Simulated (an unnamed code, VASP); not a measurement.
**Cross-check of AlSi27C26 (Moissanite 3C) between VASP and the unnamed code**

Aim: how closely do two programs agree when they are given the same cell, functional and k mesh? The structure shown is the end of the VASP relaxation below.

Program: the unnamed code. Level of theory: plane waves, with VASP 6.6.1 beside it; single point at PBEsol. Results are calculated unless marked as measured.

### 1. The structure

The cell holds 54 atoms: 27 Si, 1 Al and 26 C. Its edges and angles: a = 9.245 Å, b = 9.245 Å, c = 9.245 Å, α = 60.0°, β = 60.0°, γ = 60.0°. It derives from SiC (Moissanite 3C). Nearest the centre at fractional (0.250, 0.250, 0.250): Al28 at 0.01 Å, Si5 at 2.21 Å, Si14 at 2.22 Å, Si13 at 2.22 Å, Si11 at 2.22 Å, C49 at 3.13 Å, C47 at 3.13 Å, C31 at 3.13 Å.

### 2. VASP: relaxation, PBEsol

This run makes the geometry at which the two programs are then compared.

Lines of VASP's logs that name or quote its potential files are left out.

The input, INCAR:

```
SYSTEM = AlSi27C26
PREC = Normal
ENCUT = 400
EDIFF = 1E-05
NELM = 120
ISMEAR = 0
SIGMA = 0.05
LREAL = Auto
ALGO = Fast
GGA = PS
NBANDS = 152
ISPIN = 2
MAGMOM = 0 0 0 0 0.6 0 0 0 0 0 0.6 0 0.6 0 0 0 0 0 0 0 0 0 0 0 0 0 0 0.6 0 0 0 0 0 0 0 0 0 0 0 0 0 0 0 0 0 0 0 0 0 0 0 0 0 0
LORBIT = 11
LWAVE = True
LCHARG = .TRUE.
KPAR = 4
NCORE = 2
IBRION = 2
NSW = 50
ISIF = 2
EDIFFG = -0.03
POTIM = 0.4
MAXMIX = 40
ISYM = 0
```

The input, POSCAR:

```
AlSi27C26
1.0
    0.0000000000      6.5370000000      6.5370000000
    6.5370000000      0.0000000000      6.5370000000
    6.5370000000      6.5370000000      0.0000000000
Si Al C
27 1 26
Direct
    0.0000000000      0.0000000000      0.0000000000
    0.0000000000      0.0000000000      0.3333333300
    0.0000000000      0.0000000000      0.6666666700
    0.0000000000      0.3333333300      0.0000000000
    0.0019741400      0.3256413900      0.3303551100
    0.0000000000      0.3333333300      0.6666666700
    0.0000000000      0.6666666700      0.0000000000
    0.0000000000      0.6666666700      0.3333333300
    0.0000000000      0.6666666700      0.6666666700
    0.3333333300      0.0000000000      0.0000000000
    0.3348046900      0.9977979200      0.3309020100
    0.3333333300      0.0000000000      0.6666666700
    0.3363351500      0.3339293900      0.9964033600
    0.3304912700      0.3431231900      0.3303972200
    0.3333333300      0.3333333300      0.6666666700
    0.3333333300      0.6666666700      0.0000000000
    0.3333333300      0.6666666700      0.3333333300
    0.3333333300      0.6666666700      0.6666666700
    0.6666666700      0.0000000000      0.0000000000
    0.6666666700      0.0000000000      0.3333333300
    0.6666666700      0.0000000000      0.6666666700
    0.6666666700      0.3333333300      0.0000000000
    0.6666666700      0.3333333300      0.3333333300
    0.6666666700      0.3333333300      0.6666666700
    0.6666666700      0.6666666700      0.0000000000
    0.6666666700      0.6666666700      0.3333333300
    0.6666666700      0.6666666700      0.6666666700
    0.2480828000      0.2469096500      0.2501844600
    0.2557119300      0.2469552000      0.5805145300
    0.2491738000      0.2585779500      0.9140297800
    0.2532790500      0.5780681200      0.2539463200
    0.2500000000      0.5833333300      0.5833333300
    0.2452093700      0.5819687600      0.9187701600
    0.2566404700      0.9145682500      0.2456664700
    0.2499150300      0.9207582500      0.5784877600
    0.2500000000      0.9166666700      0.9166666700
    0.5880485000      0.2426155300      0.2470579800
    0.5833333300      0.2500000000      0.5833333300
    0.5832609200      0.2565936800      0.9132587300
    0.5833333300      0.5833333300      0.2500000000
    0.5833333300      0.5833333300      0.5833333300
    0.5833333300      0.5833333300      0.9166666700
    0.5858864400      0.9115043400      0.2486330000
    0.5833333300      0.9166666700      0.5833333300
    0.5833333300      0.9166666700      0.9166666700
    0.9201329100      0.2518121600      0.2529691100
    0.9256928400      0.2425324300      0.5799459100
    0.9166666700      0.2500000000      0.9166666700
    0.9107466100      0.5805262900      0.2542729100
    0.9166666700      0.5833333300      0.5833333300
    0.9166666700      0.5833333300      0.9166666700
    0.9166666700      0.9166666700      0.2500000000
    0.9166666700      0.9166666700      0.5833333300
    0.9166666700      0.9166666700      0.9166666700
```

The input, KPOINTS:

```
Automatic mesh
0
Gamma
2 2 2
0 0 0
```

Potentials, in the order of the species: Si, Al and C (PBE family, release 64).

The run is started by

```sh
> mpirun -np 8 vasp_std
```

Numbers of over 12 decimals in the logs are rounded to 6 here.

What it wrote:

```text
[banner, memory and clock lines left out]
running    8 mpi-ranks, on    1 nodes
[...]
|                                                                             |
|               ----> ADVICE to this user running VASP <----                  |
|                                                                             |
|     You enforced a specific xc type in the INCAR file but a different       |
|     [... a line on the potential file left out ...]
|     I HOPE YOU KNOW WHAT YOU ARE DOING!                                     |
|                                                                             |

 LDA part: xc-table for (Slater+PW92), standard interpolation
 POSCAR, INCAR and KPOINTS ok, starting setup
[...]
entering main loop
       N       E                     dE             d eps       ncg     rms          rms(c)
DAV:   1     0.499620221513E+03    0.49962E+03   -0.82444E+04  4864   0.103E+03
DAV:   2    -0.396177330364E+03   -0.89580E+03   -0.84761E+03  5944   0.208E+02
[...]
1 F= -.41001226E+03 E0= -.41000558E+03  d E =-.410012E+03  mag=     0.2456
[... from here on, the cycles between the ionic steps are left out ...]
   2 F= -.41561480E+03 E0= -.41560664E+03  d E =-.560254E+01  mag=     0.0200
   5 F= -.41640702E+03 E0= -.41640367E+03  d E =-.409846E+00  mag=     1.0901
   6 F= -.41642132E+03 E0= -.41641782E+03  d E =-.424142E+00  mag=     1.0667
   7 F= -.41647010E+03 E0= -.41646751E+03  d E =-.487791E-01  mag=     1.0418
   8 F= -.41647032E+03 E0= -.41646786E+03  d E =-.490034E-01  mag=     1.0391
   9 F= -.41647765E+03 E0= -.41647527E+03  d E =-.732936E-02  mag=     1.0361
  10 F= -.41647817E+03 E0= -.41647580E+03  d E =-.784220E-02  mag=     1.0355
  11 F= -.41648102E+03 E0= -.41647850E+03  d E =-.285610E-02  mag=     1.0352
  12 F= -.41648154E+03 E0= -.41647889E+03  d E =-.337725E-02  mag=     1.0404
  13 F= -.41648311E+03 E0= -.41648062E+03  d E =-.156602E-02  mag=     1.0384
  14 F= -.41648322E+03 E0= -.41648079E+03  d E =-.167981E-02  mag=     1.0352
  15 F= -.41648381E+03 E0= -.41648148E+03  d E =-.588745E-03  mag=     1.0325
 trial-energy change:   -0.000589  1 .order   -0.000572   -0.001030   -0.000114
 step:   1.3218(harm=  1.3218)  dis= 0.00298  next Energy=  -416.483802 (dE=-0.579E-03)
 reached required accuracy - stopping structural energy minimisation
 writing wavefunctions
```

Hardware: 8 MPI ranks of Intel Xeon 6975P-C (Granite Rapids), shared host.

From OUTCAR (step 2):

```text
  FREE ENERGIE OF THE ION-ELECTRON SYSTEM (eV)
  ---------------------------------------------------
  free  energy   TOTEN  =      -416.4838115655 eV

  energy  without entropy=     -416.4791552930  energy(sigma->0) =     -416.48148343

 reached required accuracy - stopping structural energy minimisation

 magnetization (x)
# of ion       s       p       d       tot
------------------------------------------
    1       -0.000   0.000   0.000  -0.000
    2        0.000   0.000   0.000   0.000
    3        0.000   0.000   0.000   0.000
    4        0.000   0.000   0.000   0.000
    5        0.003   0.039   0.000   0.042
    6        0.000   0.000   0.000   0.000
    7        0.000   0.000   0.000   0.000
    8        0.000   0.000   0.000   0.000
    9        0.000   0.000   0.000   0.000
   10        0.000   0.000   0.000   0.000
   11        0.003   0.039   0.000   0.042
   12        0.000   0.000   0.000   0.000
   13        0.003   0.039   0.000   0.042
[...]
--------------------------------------------------
tot          0.032   0.484   0.000   0.516
```

The PAW data sets were made with PBE, which is usual practice but a small mismatch for other functionals.

(Part 1 of 2 ends here.)

[Lines on the potential files, build, host, timing and source positions are cut from VASP's logs without a mark.]

[Logs are printed without paths, hosts, clocks, repeated set-up lines and the standing remarks that a program may print on its own settings, such as how far it seeks lower states.]

[Hosts, paths, dates, database ids (printed as entryN), source tags and the programs' standing remarks are cut or masked in the printed files.]
